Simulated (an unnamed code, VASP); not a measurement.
**SnS2 (Berndtite-2T): VASP beside the unnamed code**

Aim: how closely do two programs agree when they are given the same cell, functional and k mesh? The cell is taken from a series of runs on this material, whose earlier steps may have relaxed, scaled, displaced or heated it; both programs get it as it stands.

Program: the unnamed code. Level of theory: plane waves, with VASP 6.6.1 beside it; PBE with D3(BJ). Results are calculated unless marked as measured.

## (1) Set-up

The structure is trigonal, space group P-3m1 (No. 164). Conventional cell: a = 3.662 Å, b = 3.662 Å, c = 5.715 Å, α = 90.00°, β = 90.00°, γ = 120.00°. S has 3 Sn at 2.58 Å nearest. Nearest to Sn lie 6 S at 2.58 Å. Farther neighbours and most contacts between anions are not listed.

## (2) the unnamed code: zone-centre phonons, PBE with D3(BJ)

The unnamed code runs on its PAW soft_1 files.

Second derivatives magnify differences that forces hide, and they need a tight electronic threshold.

Contents of input.yaml:

```yaml
crystal:
  lattice:
    - [3.6616945614, 0.0, 0.0]
    - [-1.8308472807, 3.1711205111, 0.0]
    - [0.0, 0.0, 5.7149349761]
  atoms:
    - { symbol: S, position: [0.3333333333, 0.6666666667, 0.2585821104] }
    - { symbol: S, position: [0.6666666667, 0.3333333333, 0.7414178896] }
    - { symbol: Sn, position: [0.0, 0.0, 0.0] }
kpoints:
  mp_grid: { grid: [12, 12, 8] }
hamiltonian:
  xc: pbe
  dispersion: d3bj
  pseudopotentials: { kind: paw, paw: { folder: soft_1 } }
scf:
  occupations: { method: fixed }
output:
  eigenvalues: true
phonons:
  method: dfpt
  dielectric: true
  rigid_motions: translations
```

The run is started by

```console
$ dft run input.yaml --threads 4 --pin off --max-ram 10240MiB --backend cpu --events-out ev --progress --plain --runs-dir out
```

Numbers of over 12 decimals in the logs are rounded to 6 here.

Log:

```text
Engine: dft, x86_64-unknown-linux-gnu
Pseudopotentials: kind: paw
Pseudopotential: S, paw, valence charge 6, recommended cutoff 420 eV (normal), soft_1/S.paw
Pseudopotential: Sn, paw, valence charge 14, recommended cutoff 420 eV (normal), soft_1/Sn.paw
Functional definition: PBE
  parameter kappa = 0.804
  parameter beta = 0.066725
  exchange = pbe_x(kappa = kappa, mu = beta*pi^2/3)
  correlation = pbe_c(beta = beta)
Crystal: 3 atoms, lattice volume = 66.360 Å³
Basis set: ecut = 420 eV, 1279 PW (Γ), exchange–correlation on 50×50×80 points (8 copies of the dense FFT grid, shifted against one another)
Bands: 17, of which v1, the nominal top of the filled ones, is band 13 counted from 1 (12 counted from 0)
Symmetry: 12 space group operations
k-points: 320 of 1152 (irreducible under 2 space group operations, time reversal used)
Non-local potential: S, projectors of the file, l = 0: 2, l = 1: 2, l = 2: 1
Non-local potential: Sn, projectors of the file, l = 0: 2, l = 1: 2, l = 2: 2, l = 3: 1
PAW form: soft (Blöchl's): semilocal exchange-correlation on the pseudo side does not see the compensation charge
PAW one-centre angular grid: S, 110 points (default); XC on 64 Gauss nodes
PAW one-centre angular grid: Sn, 590 points (default); XC on 64 Gauss nodes
Initial density: superposition of atomic densities (chi_scale 0.1, normalization cell, long waves kept (reshape's long-wave potential 0.07 eV rms))
Initial wavefunctions: pseudopotential atomic-orbital guess
Functional: x = pbe(κ = 0.804, μ = 0.219515), c = pbe(β = 0.066725)
SCF iter   1: F=—  HF=-7830.673964 eV  |F-HF|=—  |Δ(HF+E_count)|=         —  Δρ=3.25e-2  dr2=8.07e-1  ethr=3.10e-3  ⟨swp⟩=5.0  Hψ=26844  notcnv=0  defer=599
preconditioner: auto → Resta (q_TF=auto, 2.334 Å⁻¹)  ε∞=3.1  [insulator: Δε(μ)=1.307 eV  Ē_g=16.186 eV  n_scr=22 (ndim 8)  ℏωp=23.2 eV  f_vac=0.002  ε∞_Penn≈3.1]
SCF iter   2: F=—  HF=-7830.495628 eV  |F-HF|=—  |Δ(HF+E_count)|=   1.78e-1  Δρ=1.70e-2  dr2=1.83e-1  ethr=3.10e-3  ⟨swp⟩=2.0  Hψ=8491  notcnv=0  defer=567
SCF iter   3: F=—  HF=-7830.473068 eV  |F-HF|=—  |Δ(HF+E_count)|=   2.26e-2  Δρ=3.15e-3  dr2=5.11e-3  ethr=7.05e-4  ⟨swp⟩=2.0  Hψ=7704  notcnv=0  defer=633
SCF iter   4: F=—  HF=-7830.475352 eV  |F-HF|=—  |Δ(HF+E_count)|=   2.28e-3  Δρ=8.45e-4  dr2=8.38e-4  ethr=1.97e-5  ⟨swp⟩=3.4  Hψ=11229  notcnv=0  defer=633
SCF iter   5: F=—  HF=-7830.475138 eV  |F-HF|=—  |Δ(HF+E_count)|=   2.14e-4  Δρ=2.58e-4  dr2=6.82e-5  ethr=3.22e-6  ⟨swp⟩=2.2  Hψ=10193  notcnv=0  defer=635
SCF iter   6: F=—  HF=-7830.475210 eV  |F-HF|=—  |Δ(HF+E_count)|=   7.19e-5  Δρ=1.35e-4  dr2=2.94e-5  ethr=2.62e-7  ⟨swp⟩=2.4  Hψ=8906  notcnv=0  defer=635
SCF iter   7: F=—  HF=-7830.475204 eV  |F-HF|=—  |Δ(HF+E_count)|=   5.93e-6  Δρ=4.43e-5  dr2=1.74e-6  ethr=1.13e-7  ⟨swp⟩=2.0  Hψ=6960  notcnv=0  defer=215
SCF iter   8: F=—  HF=-7830.475204 eV  |F-HF|=—  |Δ(HF+E_count)|=   4.32e-8  Δρ=6.85e-6  dr2=3.73e-8  ethr=6.69e-9  ⟨swp⟩=2.9  Hψ=10630  notcnv=0  defer=12
SCF iter   9: F=—  HF=-7830.475204 eV  |F-HF|=—  |Δ(HF+E_count)|=   8.33e-8  Δρ=1.83e-6  dr2=3.23e-9  ethr=1.44e-10  ⟨swp⟩=2.3  Hψ=8699  notcnv=0  defer=13
SCF iter  10: F=-7830.475204 eV  HF=-7830.475204 eV  |F-HF|=1.25e-10  |Δ(HF+E_count)|=   5.30e-9  Δρ=3.17e-7  dr2=8.85e-11  ethr=1.00e-12  ⟨swp⟩=9.9  Hψ=45114  notcnv=0
SCF 1 converged in 10 iterations: F = -7830.475204 eV  dr2 = 8.85e-11
  greatest PAW one-centre occupation: 0.993 electrons in one spin orbital (limit 2), on the Sn atom at site 2 (counted from 0), in its partial waves of l = 2
DFPT response loops at Γ: preconditioner auto → Resta (q_TF=auto, 2.334 Å⁻¹)  ε∞=7.1 (no band partly filled); β = 1.00, the filter's whole step (`scf.mixing.beta` (0.50) is not read by the response loops at its default; to damp them type it under 1.00, their step now; it binds the ground state too); Broyden in place of MSR1
── the response to a field inside a basis, on 12×12×8 k-points: an SCF that follows is theirs, and a resumed run solves both again ──
Bands: 14, of which v1, the nominal top of the filled ones, is band 13 counted from 1 (12 counted from 0)
k-points: 312 of 1152 (irreducible under 4 space group operations)
Initial density: handed on by an earlier stage of this run
Initial wavefunctions: pseudopotential atomic-orbital guess (no wavefunctions were taken with the density)
Eigensolver: Dense (312 Hₖ)
SCF iter   1: F=—  HF=-7830.466060 eV  |F-HF|=—  |Δ(HF+E_count)|=         —  Δρ=1.00e-4  dr2=1.15e-6  ethr=1.00e-1
preconditioner: auto → Resta (q_TF=auto, 2.334 Å⁻¹)  ε∞=4.0  [insulator: Δε(μ)=1.176 eV  Ē_g=13.422 eV  n_scr=22 (ndim 8)  ℏωp=23.2 eV  f_vac=0.015  ε∞_Penn≈4.0]
SCF iter   2: F=—  HF=-7830.466063 eV  |F-HF|=—  |Δ(HF+E_count)|=   3.17e-6  Δρ=5.34e-5  dr2=3.76e-7  ethr=4.41e-9
SCF iter   3: F=-7830.466065 eV  HF=-7830.466065 eV  |F-HF|=9.99e-9  |Δ(HF+E_count)|=   1.31e-6  Δρ=6.88e-6  dr2=1.75e-8  ethr=1.45e-9
SCF 1 converged in 3 iterations: F = -7830.466065 eV  dr2 = 1.75e-8
DFPT response loops at Γ: mixed as the last ones told, above
SCF converged after 10 iterations
Free energy (F): -7830.475204 eV
Harris-Foulkes:  -7830.475204 eV  (|F-HF|=1.25e-10)
Internal energy: -7830.475204 eV  (E = F + TS)
E sigma→0 (E₀):  -7830.475204 eV
Fermi energy:    7.073709 eV
--- Per-component energies (eV) ---
  E_band       = -109.514525
  E_kinetic    = 379.584094
  E_local      = -1661.812717  (includes V_loc(G=0)·N_el)
  E_nonlocal   = 214.523498
  E_hartree    = 774.601781
  E_xc         = -302.651065
  E_vxc        = -244.540865  (∫ρ·V_xc dr)
  E_paw        = -5589.116152  (= ΣΔE_a)
  E_vpaw       = -346.472588  (= ΣTr[D̂ρ^β])
  E_aug_tail   = 0.000292  (compensation charges beyond the density's cutoff)
  E_ewald      = -1644.598339
  E_disp       = -1.006597  (pairwise vdW)
  E_smearing   = -0.000000  (= −TS)
  E_closure    = 0.000000  (closes the sum)
  Σ components = -7830.475204   (vs F -7830.475204, Δ=0.00e0)
--- Band table (eV; the first three rows and the last of 320) ---
  k-point 0: bands = [... 9 lower, 6.2446, 6.4559, 6.4559, 7.0672, 8.7055, 10.4873, 12.3121, 12.3121]
  k-point 1: bands = [... 9 lower, 6.2139, 6.4971, 6.4971, 6.6731, 9.0063, 10.5041, 12.2565, 12.2565]
  k-point 2: bands = [... 9 lower, 6.1633, 6.1633, 6.5731, 6.5731, 9.4992, 10.5422, 12.1283, 12.1283]
  k-point 319: bands = [... 9 lower, 3.2918, 4.0746, 6.4048, 6.5069, 9.6925, 12.1202, 12.7093, 13.5647]
--- Phonons (Γ-DFPT): 4 representative perturbations + reference, on 320 of 1152 k-points (Σ response iterations 12) ---
  k mesh reduced under 2 symmetry operations, with k and −k counted as one. Each operation leaves every solved perturbation unchanged. A smaller set is not considered because the run solves the response to a homogeneous field
  ASR residual: 1.919e-4 → 0.000e0 eV/Å²; symmetrization residual: 6.970e-6 eV/Å²
  pairwise dispersion correction: d3bj (s6 = 1.0, s8 = 0.7875, a1 = 0.4289, a2_bohr = 4.4407), with the weights of each atom's references fixed at the reference crystal's, and the forces and stress that the weights' published response gives there kept as a pressure on the atom's counted neighbours (hamiltonian.dispersion)
  ASR residual per site (eV/Å²): 4.75e-5 4.75e-5 1.92e-4
  Γ frequencies (cm⁻¹): 0.00 0.00 0.00 203.51 203.51 211.89 211.89 309.85 333.98
  ε∞ (high-frequency dielectric tensor):
        9.004367     0.000000     0.000000
        0.000000     9.004367    -0.000000
        0.000000    -0.000000     7.368986
  ε⁰ (static dielectric tensor: ions relaxed, cell fixed):
       19.571465     0.000000     0.000000
        0.000000    19.571465    -0.000000
        0.000000    -0.000000     8.055948
  ε⁰ − ε∞ (ionic part):
       10.567098     0.000000     0.000000
        0.000000    10.567098    -0.000000
        0.000000    -0.000000     0.686962
  softest optical mode at Γ: 203.51 cm⁻¹; the repairs (sum rule, projections) moved no ω² at Γ by more than (0.99 cm⁻¹)²
  Born effective charges Z* (e; rows j = field, columns β = displacement):
    site 0:
        -2.47853   -0.00000   -0.00000
         0.00000   -2.47853    0.00000
        -0.00000   -0.00000   -1.03709
    site 1:
        -2.47853    0.00000   -0.00000
         0.00000   -2.47853    0.00000
        -0.00000   -0.00000   -1.03709
    site 2:
         4.95705    0.00000    0.00000
        -0.00000    4.95705   -0.00000
         0.00000    0.00000    2.07419
  Z* charge neutrality: 1.001e-3 e pre-enforcement
  solved inside a basis spanned on kpoints, on 12×12×8 k-points, its susceptibility summed on 20×20×12: ε∞ is read to err by 4.2e-2, Z* by 2.8e-2 e (field_mesh: kpoints solves on kpoints); Z* is corrected for what the basis lacks
  optical modes at Γ without the LO–TO term, one row a degenerate level:
      ω (cm⁻¹)  modes    IR ((D/Å)²/amu)
        203.51      2            27.2337
        211.89      2             0.0000
        309.85      1             0.0000
        333.98      1             2.3841
  optical modes at Γ + LO–TO along q̂ = [1.0000, 0.0000, 0.0000]:
      ω (cm⁻¹)  modes    IR ((D/Å)²/amu)
        203.51      1            13.6168
        211.89      2             0.0000
[...]
optical modes at Γ + LO–TO along q̂ = [0.0000, 1.0000, 0.0000]:
      ω (cm⁻¹)  modes    IR ((D/Å)²/amu)
[...]
211.89      2             0.0000
        300.04      1            13.6168
        309.85      1             0.0000
        333.98      1             2.3841
  optical modes at Γ + LO–TO along q̂ = [0.0000, 0.0000, 1.0000]:
      ω (cm⁻¹)  modes    IR ((D/Å)²/amu)
        203.51      2            27.2337
        211.89      2             0.0000
        309.85      1             0.0000
        349.20      1             2.3841
```

Run time: 5.6 min. Hardware: 4 threads of Intel Xeon at 2.50GHz (Skylake/Cascade Lake), shared host; peak memory 1.6 GiB.

Reading the cycles: dr2 is the Hartree energy of the density residual (eV), the measure of convergence; HF is the Harris–Foulkes estimate of the energy, which meets the free energy F at convergence.

(Part 1 of 2 ends here.)

[Lines on the potential files, build, host, timing and source positions are cut from VASP's logs without a mark.]

[Logs are printed without paths, hosts, clocks, repeated set-up lines and the standing remarks that a program may print on its own settings, such as how far it seeks lower states.]

[Hosts, paths, dates, database ids (printed as entryN), source tags and the programs' standing remarks are cut or masked in the printed files.]

[VASP runs that did not converge can be left out without a line of their own.]
